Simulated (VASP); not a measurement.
# HfZrPC (R3m) in VASP: notebook

Runs on HfZrPC. Level: PBE. Tasks: single point.

Everything below comes from runs of VASP 6.6.1. Logs are shortened: lines on timing, memory, paths and dates and some standing lists are left out, and cuts for length are marked.

## Step 1: The cell of the first run

Symmetry: R3m, No. 160, trigonal system. Conventional cell: a = 3.384 Å, b = 3.384 Å, c = 15.107 Å, α = 90.00°, β = 90.00°, γ = 120.00°. Zr (site symmetry 3m) has 3 C at 2.32 Å and 3 P at 2.43 Å and 3 Hf at 3.01 Å within 3.1 Å. Within 2.8 Å of Hf (site symmetry 3m) lie 3 P at 2.13 Å and 3 C at 2.46 Å. C (site symmetry 3m) has 3 Zr at 2.32 Å and 3 Hf at 2.46 Å and 3 P at 3.06 Å within 3.1 Å. P (site symmetry 3m) has 3 Hf at 2.13 Å and 3 Zr at 2.43 Å within 2.8 Å.

## Step 2: Single point, PBE (N replaced by P, lengths x 1.043, strained)

Input file INCAR:

```
PREC = Accurate
ENCUT = 520
EDIFF = 1E-6
ISMEAR = 0
SIGMA = 0.1
LREAL = False
LASPH = True
NELM = 100
ALGO = Normal
ISIF = 2
LWAVE = False
LCHARG = False
GGA = PE
NBANDS = 24
```

Input file KPOINTS:

```
Automatic mesh
0
Gamma
  15 15 15
```

Input file POSCAR:

```
HfZrPC
1.0
    1.6918106479      0.9767673329      5.0355726417
   -1.6918106479      0.9767673329      5.0355726417
    0.0000000000     -1.9535346660      5.0355726417
Zr Hf C P
1 1 1 1
Direct
    0.4995292312      0.4995292312      0.4995292312
    1.0142798362      1.0142798362      1.0142798362
    0.2486336280      0.2486336280      0.2486336280
    0.7375583046      0.7375583046      0.7375583046
```

Potentials or basis: VASP PAW PBE potentials, release 64 (Zr_sv, Hf_pv, C, P).

On the command line:

```bash
$ cat potpaw_PBE.64/Zr_sv/POTCAR potpaw_PBE.64/Hf_pv/POTCAR potpaw_PBE.64/C/POTCAR potpaw_PBE.64/P/POTCAR > POTCAR
$ mpirun -np 1 vasp_std > vasp.out
```

OUTCAR:

```text
PREC = Accurate
   ENCUT = 520
   EDIFF = 1E-6
   ISMEAR = 0
   LREAL = False
   LASPH = True
   NELM = 100
   ISIF = 2
   GGA = PE

 ion  position               nearest neighbor table
   1  0.500  0.500  0.500-   3 2.32   3 2.32   3 2.32   4 2.43   4 2.43   4 2.43   2 3.01   2 3.01
                             2 3.01   2 3.37   2 3.37   2 3.37
   2  0.014  0.014  0.014-   4 2.13   4 2.13   4 2.13   3 2.46   3 2.46   3 2.46   1 3.01   1 3.01
                             1 3.01   1 3.37   1 3.37   1 3.37
   3  0.249  0.249  0.249-   1 2.32   1 2.32   1 2.32   2 2.46   2 2.46   2 2.46
   4  0.738  0.738  0.738-   2 2.13   2 2.13   2 2.13   1 2.43   1 2.43   1 2.43

  LATTYP: Found a trigonal (rhomboedric) cell.
 ALAT       =     5.4012303710
 COS(alpha) =     0.8037778176

  Lattice vectors:

 A1 = (   1.6918106479,   0.9767673329,   5.0355726417)
 A2 = (  -1.6918106479,   0.9767673329,   5.0355726417)
 A3 = (   0.0000000000,  -1.9535346660,   5.0355726417)

Analysis of symmetry for initial positions (statically):
=====================================================================
 Subroutine PRICEL returns:
 Original cell was already a primitive cell.

 Routine SETGRP: Setting up the symmetry group for a
 trigonal (rhombohedral) supercell.

 Subroutine GETGRP returns: Found  6 space group operations
 (whereof  6 operations were pure point group operations)
 out of a pool of 12 trial point group operations.

The static configuration has the point symmetry C_3v.

Analysis of symmetry for dynamics (positions and initial velocities):
=====================================================================
 Subroutine PRICEL returns:
 Original cell was already a primitive cell.

 Routine SETGRP: Setting up the symmetry group for a
 trigonal (rhombohedral) supercell.

 Subroutine GETGRP returns: Found  6 space group operations
 (whereof  6 operations were pure point group operations)
 out of a pool of 12 trial point group operations.

The dynamic configuration has the point symmetry C_3v.

 Subroutine INISYM returns: Found  6 space group operations
 (whereof  6 operations are pure point group operations),
 and found     1 'primitive' translations

----------------------------------------------------------------------------------------

                                     Primitive cell

  volume of cell :      49.9279

  direct lattice vectors                    reciprocal lattice vectors
     1.691810648  0.976767333  5.035572642     0.295541348  0.170630877  0.066195715
    -1.691810648  0.976767333  5.035572642    -0.295541348  0.170630877  0.066195715
     0.000000000 -1.953534666  5.035572642     0.000000000 -0.341261754  0.066195715

  length of vectors
     5.401230371  5.401230371  5.401230371     0.347622579  0.347622579  0.347622579

  position of ions in fractional coordinates (direct lattice)
     0.499529231  0.499529231  0.499529231
     0.014279836  0.014279836  0.014279836
     0.248633628  0.248633628  0.248633628
     0.737558305  0.737558305  0.737558305

  ion indices of the primitive-cell ions
   primitive index   ion index
                 1           1
                 2           2
                 3           3
                 4           4

----------------------------------------------------------------------------------------

 KPOINTS: Automatic mesh

Automatic generation of k-mesh.
 Grid dimensions read from file:
 generate k-points for:   15   15   15

 Generating k-lattice:

  Cartesian coordinates                     Fractional coordinates (reciprocal lattice)
     0.019702757  0.011375392  0.004413048     0.066666667  0.000000000  0.000000000
    -0.019702757  0.011375392  0.004413048     0.000000000  0.066666667  0.000000000
     0.000000000 -0.022750784  0.004413048    -0.000000000 -0.000000000  0.066666667

  Length of vectors
     0.023174839  0.023174839  0.023174839

  Shift w.r.t. Gamma in fractional coordinates (k-lattice)
     0.000000000  0.000000000  0.000000000

 Subroutine IBZKPT returns following result:
 ===========================================

 Found    344 irreducible k-points:

 Following reciprocal coordinates:
            Coordinates               Weight
  0.000000  0.000000  0.000000      1.000000
  0.066667  0.000000  0.000000      6.000000
  0.133333  0.000000  0.000000      6.000000
  0.200000  0.000000 -0.000000      6.000000
  0.266667  0.000000  0.000000      6.000000
  0.333333  0.000000  0.000000      6.000000
[... 16 lines left out ...]
  0.133333  0.133333  0.000000      6.000000
  0.200000  0.133333 -0.000000     12.000000
 [... further k-points ...]
   k-points           NKPTS =    344   k-points in BZ     NKDIM =    344   number of bands    NBANDS=     24
   number of dos      NEDOS =    301   number of ions     NIONS =      4
   total plane-waves  NPLWV =  64000
   dimension x,y,z NGX =    40 NGY =   40 NGZ =   40
   dimension x,y,z NGXF=    80 NGYF=   80 NGZF=   80
   ions per type =               1   1   1   1
   NGX,Y,Z   is equivalent  to a cutoff of  12.31, 12.31, 12.31 a.u.
   NGXF,Y,Z  is equivalent  to a cutoff of  24.62, 24.62, 24.62 a.u.
 SYSTEM =  unknown system
   PREC   = accura    normal or accurate (medium, high low for compatibility)
   ISTART =      0    job   : 0-new  1-cont  2-samecut
   ICHARG =      2    charge: 1-file 2-atom 10-const
   ISPIN  =      1    spin polarized calculation?
   LNONCOLLINEAR =      F non collinear calculations
   LSORBIT =      F    spin-orbit coupling
   LASPH  =      T    aspherical Exc in radial PAW
   ENCUT  =  520.0 eV  38.22 Ry    6.18 a.u.  10.04 10.04 10.04*2*pi/ulx,y,z
   NELM   =    100;   NELMIN=  2; NELMDL= -5     # of ELM steps
   EDIFF  = 0.1E-05   stopping-criterion for ELM
   LREAL  =      F    real-space projection
   EDIFFG = 0.1E-04   stopping-criterion for IOM
   NSW    =      0    number of steps for IOM
   IBRION =     -1    ionic relax: 0-MD 1-quasi-New 2-CG
   NFREE  =      0    steps in history (QN), initial steepest desc. (CG)
   ISIF   =      2    stress and relaxation
   ISYM   =      2    0-nonsym 1-usesym 2-fastsym
   POTIM  = 0.5000    time-step for ionic-motion
   TEBEG  =    0.0;   TEEND  =   0.0 temperature during run
   PSTRESS=    0.0 pullay stress
   NELECT =      31.0000    total number of electrons
   NUPDOWN=      -1.0000    fix difference up-down
   EMIN   =  10.00;   EMAX   =-10.00  energy-range for DOS
   EFERMI =   0.00;   METHOD = LEGACY
   ISMEAR =     0;   SIGMA  =   0.10  broadening in eV -4-tet -1-fermi 0-gaus
   EFERMI_NEDOS =   21; number of points for ismear=-14 and -15
   IALGO  =     38    algorithm
   IMIX   =      4    mixing-type and parameters
     AMIX     =   0.40;   BMIX     =  1.00
     AMIX_MAG =   1.60;   BMIX_MAG =  1.00
  volume/ion in A,a.u.               =      12.48        84.23
  Fermi-wavevector in a.u.,A,eV,Ry     =   1.396629  2.639246 26.539152  1.950573
  Thomas-Fermi vector in A             =   2.519965
   LORBIT       =      0    0 simple, 1 ext, 2 COOP (PROOUT), +10 PAW based schemes
   GGA     = PE    functional components
   LHFCALC =     F    Hartree Fock is set to
   AEXX    =    0.0000 exact exchange contribution
   IVDW    =     0    specifies the selected vdW correction
   LEPSILON=     F    determine dielectric tensor
   LRPA    =     F    only Hartree local field effects (RPA)
 non-spin polarized calculation
 Gauss-broadening in eV      SIGMA  =   0.10
  energy-cutoff  :      520.00
  volume of cell :       49.93
 maximum number of plane-waves:      1363
   NGX = 21   NGY = 21   NGZ = 21

 number of electron      31.0000000 magnetization

 Free energy of the ion-electron system (eV)
  ---------------------------------------------------
  ext. energy  EPLUGINS =         0.00000000
  ---------------------------------------------------
  free energy    TOTEN  =       -31.37511722 eV

  energy without entropy =      -31.36544756  energy(sigma->0) =      -31.37028239

 E-fermi :  10.4701     XC(G=0): -12.6916

 val. band max:       10.4644685049   @ k =   0.3333   0.3333   0.1333
 cond. band min:      10.4727105449   @ k =   0.3333   0.1333   0.1333
 fundamental gap:      0.0082420400
 Fermi energy:        10.4700759569

 k-point     1 :       0.0000    0.0000    0.0000
  band No.  band energies     occupation
      1     -37.7019      2.00000
      2     -19.6202      2.00000
      3     -19.5643      2.00000
      4     -19.5643      2.00000
      5     -15.9981      2.00000
      6     -15.6487      2.00000
[... 16 lines left out ...]
     23      15.3804      0.00000
     24      16.4599      0.00000

 k-point     2 :       0.0667    0.0000    0.0000
  band No.  band energies     occupation
      1     -37.6993      2.00000
      2     -19.6243      2.00000
      3     -19.5797      2.00000
      4     -19.5699      2.00000
      5     -15.9970      2.00000
      6     -15.6780      2.00000
[... 16 lines left out ...]
     23      15.9552      0.00000
     24      16.7025      0.00000

 k-point     3 :       0.1333    0.0000    0.0000
  band No.  band energies     occupation
      1     -37.6918      2.00000
      2     -19.6785      2.00000
      3     -19.5857      2.00000
      4     -19.5795      2.00000
      5     -15.9937      2.00000
      6     -15.7594      2.00000
[... 16 lines left out ...]
     23      16.3618      0.00000
     24      17.6058      0.00000

 k-point     4 :       0.2000    0.0000   -0.0000
  band No.  band energies     occupation
      1     -37.6809      2.00000
      2     -19.7794      2.00000
      3     -19.6088      2.00000
      4     -19.5561      2.00000
      5     -15.9893      2.00000
      6     -15.8761      2.00000
[... 16 lines left out ...]
     23      16.5935      0.00000
     24      18.6875      0.00000

 k-point     5 :       0.2667    0.0000    0.0000
  band No.  band energies     occupation
      1     -37.6682      2.00000
      2     -19.8949      2.00000
      3     -19.6352      2.00000
      4     -19.5265      2.00000
      5     -16.0102      2.00000
      6     -15.9802      2.00000
[... 451 lines left out ...]
 k-point    22 :      -0.0667    0.0667    0.0000
  band No.  band energies     occupation
      1     -37.6942      2.00000
      2     -19.6569      2.00000
      3     -19.5837      2.00000
      4     -19.5816      2.00000
      5     -15.9932      2.00000
      6     -15.7325      2.00000
[... 16 lines left out ...]
     23      16.4311      0.00000
     24      17.1333      0.00000

 k-point    23 :       0.1333    0.1333    0.0000
  band No.  band energies     occupation
      1     -37.6919      2.00000
      2     -19.6783      2.00000
      3     -19.5862      2.00000
      4     -19.5780      2.00000
      5     -15.9983      2.00000
      6     -15.7583      2.00000
[... 16 lines left out ...]
     23      16.5539      0.00000
     24      17.3114      0.00000

 k-point    24 :       0.2000    0.1333   -0.0000
  band No.  band energies     occupation
      1     -37.6851      2.00000
      2     -19.7386      2.00000
      3     -19.6040      2.00000
      4     -19.5635      2.00000
      5     -15.9963      2.00000
      6     -15.8258      2.00000
[... 16 lines left out ...]
     23      16.9046      0.00000
     24      17.9142      0.00000

 [... further k-points ...]
[... 5 lines left out ...]
  --------------------------------------------------------------------------------------
  -------------------------------------------------------------------------------------
  Total       25.3991240     25.3991240     19.9529288      0.0000000     -0.0000000      0.0000000
  in kB      815.0538912    815.0538912    640.2863441      0.0000000     -0.0000000      0.0000000
  external PRESSURE =     756.7980421 kB  Pullay stress =       0.0000000 kB

 VOLUME and BASIS-vectors are now :
 -----------------------------------------------------------------------------
  energy-cutoff  :      520.00
  volume of cell :       49.93
      direct lattice vectors                 reciprocal lattice vectors
     1.691810648  0.976767333  5.035572642     0.295541348  0.170630877  0.066195715
    -1.691810648  0.976767333  5.035572642    -0.295541348  0.170630877  0.066195715
     0.000000000 -1.953534666  5.035572642     0.000000000 -0.341261754  0.066195715

 POSITION                                       TOTAL-FORCE (eV/Angst)
 -----------------------------------------------------------------------------------
      0.00000     -0.00000      7.54625         0.000000     -0.000000      6.288898
      0.00000     -0.00000      0.21572         0.000000      0.000000    -14.126225
      0.00000     -0.00000      3.75604         0.000000     -0.000000      0.654267
      0.00000     -0.00000     11.14209         0.000000     -0.000000      7.183060
 -----------------------------------------------------------------------------------
    total drift:                                0.000000     -0.000000      0.000004

  FREE ENERGIE OF THE ION-ELECTRON SYSTEM (eV)
  ---------------------------------------------------
  free  energy   TOTEN  =       -31.3751172201 eV

  energy  without entropy=      -31.3654475644  energy(sigma->0) =      -31.37028239
```

Run time: 14 min. Hardware: 1 thread of AMD EPYC 7R43 (Zen 3), shared host; peak memory 0.57 GiB.

Results:

* Free energy: -31.3751 eV
* Pressure: 75.7 GPa
* Largest force: 14.126 eV/Å

Forces in eV/Å, atoms in the order of the input:
```
Zr    0.000   0.000   6.289
Hf    0.000   0.000 -14.126
C     0.000   0.000   0.654
P     0.000   0.000   7.183
```

Levels at points of the mesh, in eV from the Fermi level:
| k point | band 11 | band 12 | band 13 | band 14 | band 15 | band 16 | band 17 | band 18 | band 19 | band 20 |
| --- | --- | --- | --- | --- | --- | --- | --- | --- | --- | --- |
| (0.00, 0.00, 0.00) | -5.20 | -5.20 | -1.21 | -1.21 | -0.07 | 0.20 | 0.20 | 2.01 | 2.20 | 2.20 |

Caveat: the cell differs from its parent crystal (N replaced by P, lengths x 1.043, strained); spin-orbit coupling is left out, which moves the levels of the heavy elements; forces of over 1 eV/Å act on the atoms, so gaps and moduli don't describe the material at rest.

## Step 3: Single point, PBE (N replaced by P, lengths x 1.043, strained)

Edit INCAR of step 2 so:

```diff
@@ -2,3 +2,3 @@
 ENCUT = 520
-EDIFF = 1E-6
+EDIFF = 1E-7
 ISMEAR = 0
```

Input file KPOINTS:

```
regular mesh
0
Gamma
  6 6 6
```

POSCAR is that of step 2.

Potentials or basis: VASP PAW PBE potentials, release 64 (Zr_sv, Hf_pv, C, P).

On the command line:

```bash
$ cat potpaw_PBE.64/Zr_sv/POTCAR potpaw_PBE.64/Hf_pv/POTCAR potpaw_PBE.64/C/POTCAR potpaw_PBE.64/P/POTCAR > POTCAR
$ mpirun -np 1 vasp_std > vasp.out
```

OUTCAR:

```text
PREC = Accurate
   ENCUT = 520
   EDIFF = 1E-7
   ISMEAR = 0
   LREAL = False
   LASPH = True
   NELM = 100
   ISIF = 2
   GGA = PE

 ion  position               nearest neighbor table
   1  0.500  0.500  0.500-   3 2.32   3 2.32   3 2.32   4 2.43   4 2.43   4 2.43   2 3.01   2 3.01
                             2 3.01   2 3.37   2 3.37   2 3.37
   2  0.014  0.014  0.014-   4 2.13   4 2.13   4 2.13   3 2.46   3 2.46   3 2.46   1 3.01   1 3.01
                             1 3.01   1 3.37   1 3.37   1 3.37
   3  0.249  0.249  0.249-   1 2.32   1 2.32   1 2.32   2 2.46   2 2.46   2 2.46
   4  0.738  0.738  0.738-   2 2.13   2 2.13   2 2.13   1 2.43   1 2.43   1 2.43

  LATTYP: Found a trigonal (rhomboedric) cell.
 ALAT       =     5.4012303710
 COS(alpha) =     0.8037778176

  Lattice vectors:

 A1 = (   1.6918106479,   0.9767673329,   5.0355726417)
 A2 = (  -1.6918106479,   0.9767673329,   5.0355726417)
 A3 = (   0.0000000000,  -1.9535346660,   5.0355726417)

Analysis of symmetry for initial positions (statically):
=====================================================================
 Subroutine PRICEL returns:
 Original cell was already a primitive cell.

 Routine SETGRP: Setting up the symmetry group for a
[... 168 lines left out ...]
  free energy    TOTEN  =       -31.36414076 eV

  energy without entropy =      -31.34983926  energy(sigma->0) =      -31.35699001

 E-fermi :  10.4392     XC(G=0): -12.6915

 val. band max:       10.4306212578   @ k =  -0.3333   0.5000   0.3333
 cond. band min:      10.4495357727   @ k =   0.5000   0.5000   0.3333
 fundamental gap:      0.0189145150
 Fermi energy:        10.4392016184

 k-point     1 :       0.0000    0.0000    0.0000
  band No.  band energies     occupation
      1     -37.6823      2.00000
      2     -19.6215      2.00000
      3     -19.5658      2.00000
      4     -19.5658      2.00000
      5     -15.9841      2.00000
      6     -15.6286      2.00000
[... 637 lines left out ...]
     23      17.3015      0.00000
     24      18.8132      0.00000

 [... further k-points ...]
[... 5 lines left out ...]
  --------------------------------------------------------------------------------------
  -------------------------------------------------------------------------------------
  Total       25.4549009     25.4549009     19.6037976      0.0000000     -0.0000000      0.0000000
  in kB      816.8437624    816.8437623    629.0827769      0.0000000     -0.0000000      0.0000000
  external PRESSURE =     754.2567672 kB  Pullay stress =       0.0000000 kB

 VOLUME and BASIS-vectors are now :
 -----------------------------------------------------------------------------
  energy-cutoff  :      520.00
  volume of cell :       49.93
      direct lattice vectors                 reciprocal lattice vectors
     1.691810648  0.976767333  5.035572642     0.295541348  0.170630877  0.066195715
    -1.691810648  0.976767333  5.035572642    -0.295541348  0.170630877  0.066195715
     0.000000000 -1.953534666  5.035572642     0.000000000 -0.341261754  0.066195715

 POSITION                                       TOTAL-FORCE (eV/Angst)
 -----------------------------------------------------------------------------------
      0.00000     -0.00000      7.54625         0.000000     -0.000000      6.367774
      0.00000     -0.00000      0.21572         0.000000      0.000000    -14.128935
      0.00000     -0.00000      3.75604         0.000000     -0.000000      0.563185
      0.00000     -0.00000     11.14209         0.000000     -0.000000      7.197976
 -----------------------------------------------------------------------------------
    total drift:                                0.000000     -0.000000     -0.000081

  FREE ENERGIE OF THE ION-ELECTRON SYSTEM (eV)
  ---------------------------------------------------
  free  energy   TOTEN  =       -31.3641407625 eV

  energy  without entropy=      -31.3498392572  energy(sigma->0) =      -31.35699001
```

It took 1.8 min on 1 thread of AMD EPYC 7R43 (Zen 3), shared host; peak memory 0.24 GiB.

What came out:

| Item | Value |
| --- | --- |
| Free energy | -31.3641 eV |
| Pressure | 75.4 GPa |
| Largest force | 14.129 eV/Å |

Forces in eV/Å, atoms in the order of the input:
```
Zr    0.000   0.000   6.368
Hf    0.000   0.000 -14.129
C     0.000   0.000   0.563
P     0.000   0.000   7.198
```

Caveat: the k points lie up to 0.36 Å⁻¹ apart; the cell differs from its parent crystal (N replaced by P, lengths x 1.043, strained); spin-orbit coupling is left out, which moves the levels of the heavy elements; forces of over 1 eV/Å act on the atoms, so gaps and moduli don't describe the material at rest.
